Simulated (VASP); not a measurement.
# ZrGeSe (P4/nmm) in VASP: single point with r2SCAN

Aim: the single point of ZrGeSe with r2SCAN.

All numbers are computed with VASP 6.6.1; they aren't measurements. Logs are shortened: lines on timing, memory, paths and dates and some standing lists are left out, and cuts for length are marked.

### Step 1. The cell of the first run

Symmetry: P4/nmm, No. 129, tetragonal system. The conventional cell has a = 3.726 Å, b = 3.726 Å, c = 8.321 Å, α = 90.00°, β = 90.00°, γ = 90.00°. Ge (site symmetry -4m2) has 4 Ge at 2.63 Å and 4 Zr at 2.91 Å within 3.5 Å. Zr (site symmetry 4mm) has 5 Se at 2.80 to 2.91 Å and 4 Ge at 2.91 Å and 4 Zr at 3.73 Å within 3.8 Å. Se (site symmetry 4mm) has 5 Zr at 2.80 to 2.91 Å and 8 Se at 3.29 to 3.73 Å and 4 Ge at 3.68 Å within 3.8 Å.

### Step 2. Single point, r2SCAN

The input, POSCAR:

```
ZrGeSe
1.0
    3.7263600000      0.0000000000      0.0000000000
    0.0000000000      3.7263600000      0.0000000000
    0.0000000000      0.0000000000      8.3211940000
Ge Zr Se
2 2 2
Direct
    0.0000000000      0.0000000000      0.0000000000
    0.5000000000      0.5000000000      0.0000000000
    0.0000000000      0.5000000000      0.2680000000
    0.5000000000      0.0000000000      0.7320000000
    0.0000000000      0.5000000000      0.6180000000
    0.5000000000      0.0000000000      0.3820000000
```

The input, INCAR.step1:

```
PREC = Accurate
ENCUT = 520
ISMEAR = -1
SIGMA = 0.0583
LREAL = F
LASPH = T
NELM = 100
NBANDS = 41
GGA = PE
ALGO = Normal
EDIFF = 1E-4
LWAVE = T
LCHARG = F
```

The input, INCAR.step2:

```
PREC = Accurate
ENCUT = 520
EDIFF = 1E-6
ISMEAR = -1
SIGMA = 0.0583
LREAL = F
LASPH = T
NELM = 100
ALGO = Normal
ISIF = 2
LWAVE = F
LCHARG = F
METAGGA = R2SCAN
LMIXTAU = T
NBANDS = 41
ISTART = 1
```

The input, KPOINTS:

```
Automatic mesh
0
Gamma
  9 9 4
```

Potentials or basis: VASP PAW PBE potentials, release 64 (Ge_d, Zr_sv, Se).

On the command line:

```
cat potpaw_PBE.64/Ge_d/POTCAR potpaw_PBE.64/Zr_sv/POTCAR potpaw_PBE.64/Se/POTCAR > POTCAR
cp INCAR.step1 INCAR
mpirun -np 1 vasp_std > vasp.out
cp INCAR.step2 INCAR
mpirun -np 1 vasp_std > vasp.out
```

OUTCAR:

```text
PREC = Accurate
   ENCUT = 520
   EDIFF = 1E-6
   ISMEAR = -1
   LREAL = F
   LASPH = T
   NELM = 100
   ISIF = 2
   METAGGA = R2SCAN
   ISTART = 1

 ion  position               nearest neighbor table
   1  0.000  0.000  0.000-   2 2.63   2 2.63   2 2.63   2 2.63   3 2.91   4 2.91   4 2.91   3 2.91

   2  0.500  0.500  0.000-   1 2.63   1 2.63   1 2.63   1 2.63   4 2.91   4 2.91   3 2.91   3 2.91

   3  0.000  0.500  0.268-   6 2.80   6 2.80   6 2.80   6 2.80   2 2.91   2 2.91   1 2.91   1 2.91
                             5 2.91
   4  0.500  0.000  0.732-   5 2.80   5 2.80   5 2.80   5 2.80   2 2.91   1 2.91   1 2.91   2 2.91
                             6 2.91
   5  0.000  0.500  0.618-   4 2.80   4 2.80   4 2.80   4 2.80   3 2.91
   6  0.500  0.000  0.382-   3 2.80   3 2.80   3 2.80   3 2.80   4 2.91

  LATTYP: Found a simple tetragonal cell.
 ALAT       =     3.7263600000
 C/A-ratio  =     2.2330622914

  Lattice vectors:

 A1 = (   3.7263600000,   0.0000000000,   0.0000000000)
 A2 = (   0.0000000000,   3.7263600000,   0.0000000000)
 A3 = (   0.0000000000,   0.0000000000,   8.3211940000)

Analysis of symmetry for initial positions (statically):
=====================================================================
 Subroutine PRICEL returns:
 Original cell was already a primitive cell.

 Routine SETGRP: Setting up the symmetry group for a
 simple tetragonal supercell.

 Subroutine GETGRP returns: Found 16 space group operations
 (whereof  8 operations were pure point group operations)
 out of a pool of 16 trial point group operations.

The static configuration has the point symmetry D_2d.
 The point group associated with its full space group is D_4h.

Analysis of symmetry for dynamics (positions and initial velocities):
=====================================================================
 Subroutine PRICEL returns:
 Original cell was already a primitive cell.

 Routine SETGRP: Setting up the symmetry group for a
 simple tetragonal supercell.

 Subroutine GETGRP returns: Found 16 space group operations
 (whereof  8 operations were pure point group operations)
 out of a pool of 16 trial point group operations.

The dynamic configuration has the point symmetry D_2d.
 The point group associated with its full space group is D_4h.

 Subroutine INISYM returns: Found 16 space group operations
 (whereof  8 operations are pure point group operations),
 and found     1 'primitive' translations

----------------------------------------------------------------------------------------

                                     Primitive cell

  volume of cell :     115.5461

  direct lattice vectors                    reciprocal lattice vectors
     3.726360000  0.000000000  0.000000000     0.268358398  0.000000000  0.000000000
     0.000000000  3.726360000  0.000000000     0.000000000  0.268358398  0.000000000
     0.000000000  0.000000000  8.321194000     0.000000000  0.000000000  0.120175061

  length of vectors
     3.726360000  3.726360000  8.321194000     0.268358398  0.268358398  0.120175061

  position of ions in fractional coordinates (direct lattice)
     0.000000000  0.000000000  0.000000000
     0.500000000  0.500000000  0.000000000
     0.000000000  0.500000000  0.268000000
     0.500000000  0.000000000  0.732000000
     0.000000000  0.500000000  0.618000000
     0.500000000  0.000000000  0.382000000

  ion indices of the primitive-cell ions
   primitive index   ion index
                 1           1
                 2           2
                 3           3
                 4           4
                 5           5
                 6           6

----------------------------------------------------------------------------------------

 KPOINTS: Automatic mesh

Automatic generation of k-mesh.
 Grid dimensions read from file:
 generate k-points for:    9    9    4

 Generating k-lattice:

  Cartesian coordinates                     Fractional coordinates (reciprocal lattice)
     0.029817600  0.000000000  0.000000000     0.111111111  0.000000000  0.000000000
     0.000000000  0.029817600  0.000000000     0.000000000  0.111111111  0.000000000
     0.000000000  0.000000000  0.030043765     0.000000000  0.000000000  0.250000000

  Length of vectors
     0.029817600  0.029817600  0.030043765

  Shift w.r.t. Gamma in fractional coordinates (k-lattice)
     0.000000000  0.000000000  0.000000000

 Subroutine IBZKPT returns following result:
 ===========================================

 Found     45 irreducible k-points:

 Following reciprocal coordinates:
            Coordinates               Weight
  0.000000  0.000000  0.000000      1.000000
  0.111111  0.000000  0.000000      4.000000
  0.222222  0.000000  0.000000      4.000000
  0.333333  0.000000  0.000000      4.000000
  0.444444  0.000000  0.000000      4.000000
  0.111111  0.111111  0.000000      4.000000
[... 16 lines left out ...]
  0.333333  0.111111  0.250000     16.000000
  0.444444  0.111111  0.250000     16.000000
 [... further k-points ...]
   k-points           NKPTS =     45   k-points in BZ     NKDIM =     45   number of bands    NBANDS=     41
   number of dos      NEDOS =    301   number of ions     NIONS =      6
   total plane-waves  NPLWV =  50176
   dimension x,y,z NGX =    28 NGY =   28 NGZ =   64
   dimension x,y,z NGXF=    56 NGYF=   56 NGZF=  128
   ions per type =               2   2   2
   NGX,Y,Z   is equivalent  to a cutoff of  12.49, 12.49, 12.79 a.u.
   NGXF,Y,Z  is equivalent  to a cutoff of  24.98, 24.98, 25.57 a.u.
 SYSTEM =  unknown system
   PREC   = accura    normal or accurate (medium, high low for compatibility)
   ISTART =      1    job   : 0-new  1-cont  2-samecut
   ICHARG =      0    charge: 1-file 2-atom 10-const
   ISPIN  =      1    spin polarized calculation?
   LNONCOLLINEAR =      F non collinear calculations
   LSORBIT =      F    spin-orbit coupling
   LASPH  =      T    aspherical Exc in radial PAW
   ENCUT  =  520.0 eV  38.22 Ry    6.18 a.u.   6.93  6.93 15.47*2*pi/ulx,y,z
   NELM   =    100;   NELMIN=  2; NELMDL=  0     # of ELM steps
   EDIFF  = 0.1E-05   stopping-criterion for ELM
   LREAL  =      F    real-space projection
   EDIFFG = 0.1E-04   stopping-criterion for IOM
   NSW    =      0    number of steps for IOM
   IBRION =     -1    ionic relax: 0-MD 1-quasi-New 2-CG
   NFREE  =      0    steps in history (QN), initial steepest desc. (CG)
   ISIF   =      2    stress and relaxation
   ISYM   =      2    0-nonsym 1-usesym 2-fastsym
   POTIM  = 0.5000    time-step for ionic-motion
   TEBEG  =    0.0;   TEEND  =   0.0 temperature during run
   PSTRESS=    0.0 pullay stress
   NELECT =      64.0000    total number of electrons
   NUPDOWN=      -1.0000    fix difference up-down
   EMIN   =  10.00;   EMAX   =-10.00  energy-range for DOS
   EFERMI =   0.00;   METHOD = LEGACY
   ISMEAR =    -1;   SIGMA  =   0.06  broadening in eV -4-tet -1-fermi 0-gaus
   EFERMI_NEDOS =   21; number of points for ismear=-14 and -15
   IALGO  =     38    algorithm
   IMIX   =      4    mixing-type and parameters
     AMIX     =   0.40;   BMIX     =  1.00
     AMIX_MAG =   1.60;   BMIX_MAG =  1.00
  volume/ion in A,a.u.               =      19.26       129.96
  Fermi-wavevector in a.u.,A,eV,Ry     =   1.344466  2.540672 24.593729  1.807588
  Thomas-Fermi vector in A             =   2.472457
   LORBIT       =      0    0 simple, 1 ext, 2 COOP (PROOUT), +10 PAW based schemes
   METAGGA = R2SCAN    functional components
   LHFCALC =     F    Hartree Fock is set to
   AEXX    =    0.0000 exact exchange contribution
   IVDW    =     0    specifies the selected vdW correction
   LEPSILON=     F    determine dielectric tensor
   LRPA    =     F    only Hartree local field effects (RPA)
 non-spin polarized calculation
  energy-cutoff  :      520.00
  volume of cell :      115.55
 maximum number of plane-waves:      3139
 NGX is ok and might be reduce to    28
   NGX = 13   NGY = 13   NGZ = 31

 number of electron      64.0000004 magnetization

 Free energy of the ion-electron system (eV)
  ---------------------------------------------------
  ext. energy  EPLUGINS =         0.00000000
  ---------------------------------------------------
  free energy    TOTEN  =      -108.92245824 eV

  energy without entropy =     -108.91314414  energy(sigma->0) =     -108.91780119

 E-fermi :   8.4906     XC(G=0): -12.0253

 val. band max:        8.4805466005   @ k =   0.2222   0.1111   0.5000
 cond. band min:       8.5356121585   @ k =   0.4444   0.0000   0.5000
 fundamental gap:      0.0550655580
 Fermi energy:         8.4906182598

 k-point     1 :       0.0000    0.0000    0.0000
  band No.  band energies     occupation
      1     -43.1337      2.00000
      2     -43.1326      2.00000
      3     -20.4955      2.00000
      4     -20.4567      2.00000
      5     -20.4363      2.00000
      6     -20.4363      2.00000
[... 33 lines left out ...]
     40      12.2326      0.00000
     41      12.2326      0.00000

 k-point     2 :       0.1111    0.0000    0.0000
  band No.  band energies     occupation
      1     -43.1327      2.00000
      2     -43.1317      2.00000
      3     -20.4928      2.00000
      4     -20.4557      2.00000
      5     -20.4546      2.00000
      6     -20.4523      2.00000
[... 33 lines left out ...]
     40      11.8242      0.00000
     41      12.2787      0.00000

 k-point     3 :       0.2222    0.0000    0.0000
  band No.  band energies     occupation
      1     -43.1303      2.00000
      2     -43.1295      2.00000
      3     -20.5042      2.00000
      4     -20.5010      2.00000
      5     -20.4787      2.00000
      6     -20.4534      2.00000
[... 875 lines left out ...]
      2     -43.1261      2.00000
      3     -20.5506      2.00000
      4     -20.5500      2.00000
      5     -20.4657      2.00000
      6     -20.4524      2.00000
[... 33 lines left out ...]
     40      11.8367      0.00000
     41      12.3579      0.00000

 k-point    24 :       0.4444    0.1111    0.2500
  band No.  band energies     occupation
      1     -43.1246      2.00000
      2     -43.1244      2.00000
      3     -20.5835      2.00000
      4     -20.5832      2.00000
      5     -20.4575      2.00000
      6     -20.4528      2.00000
[... 33 lines left out ...]
     40      11.8078      0.00000
     41      12.5240      0.00000

 [... further k-points ...]

------------------------ aborting loop because EDIFF is reached ----------------------------------------

  FORCE on cell =-STRESS in cart. coord.  units (eV):
  Direction    XX          YY          ZZ          XY          YZ          ZX
  --------------------------------------------------------------------------------------
  -------------------------------------------------------------------------------------
  Total        0.1658906      0.1658906     -0.9000418      0.0000000      0.0000000     -0.0000000
  in kB        2.3002611      2.3002611    -12.4800982      0.0000000      0.0000000     -0.0000000
  external PRESSURE =      -2.6265254 kB  Pullay stress =       0.0000000 kB

 VOLUME and BASIS-vectors are now :
 -----------------------------------------------------------------------------
  energy-cutoff  :      520.00
  volume of cell :      115.55
      direct lattice vectors                 reciprocal lattice vectors
     3.726360000  0.000000000  0.000000000     0.268358398  0.000000000  0.000000000
     0.000000000  3.726360000  0.000000000     0.000000000  0.268358398  0.000000000
     0.000000000  0.000000000  8.321194000     0.000000000  0.000000000  0.120175061

 POSITION                                       TOTAL-FORCE (eV/Angst)
 -----------------------------------------------------------------------------------
      0.00000      0.00000      0.00000         0.000000      0.000000     -0.000000
      1.86318      1.86318      0.00000        -0.000000     -0.000000     -0.000000
      0.00000      1.86318      2.23008         0.000000      0.000000     -0.618716
      1.86318      0.00000      6.09111        -0.000000     -0.000000      0.618716
      0.00000      1.86318      5.14250         0.000000      0.000000      0.201677
      1.86318      0.00000      3.17870         0.000000     -0.000000     -0.201677
 -----------------------------------------------------------------------------------
    total drift:                                0.000000      0.000000      0.000000

  FREE ENERGIE OF THE ION-ELECTRON SYSTEM (eV)
  ---------------------------------------------------
  free  energy   TOTEN  =      -108.9224582435 eV

  energy  without entropy=     -108.9131441354  energy(sigma->0) =     -108.91780119
```

Wall time 12 min (1 thread of Intel Xeon Platinum 8259CL at 2.50GHz (Skylake/Cascade Lake), shared host); peak memory 0.35 GiB.

Results:

| Quantity | Value |
| --- | --- |
| Free energy | -108.9225 eV |
| Pressure | -0.3 GPa |
| Largest force | 0.619 eV/Å |
| Band gap on the k mesh | zero (bands 32 and 33 overlap by 0.32 eV) |

Forces on the atoms (eV/Å):
```
Ge   0.000  0.000  0.000
Ge   0.000  0.000  0.000
Zr   0.000  0.000 -0.619
Zr   0.000  0.000  0.619
Se   0.000  0.000  0.202
Se   0.000  0.000 -0.202
```

Levels at points of the mesh, in eV from the Fermi level:
```csv
k point,band 28,band 29,band 30,band 31,band 32,band 33,band 34,band 35,band 36,band 37
"(0.00, 0.00, 0.00)",-2.76,-2.18,-1.99,-1.99,-1.10,-0.28,0.46,1.11,1.25,1.25
"(0.00, 0.00, 0.50)",-2.87,-2.87,-2.40,-1.94,-1.94,0.13,0.97,1.14,1.24,1.55
```

Caveat: the PAW data sets were made with another functional, which shifts forces and pressure a little.

The gap in the log of VASP goes by the Fermi energy; the results here count the filled bands.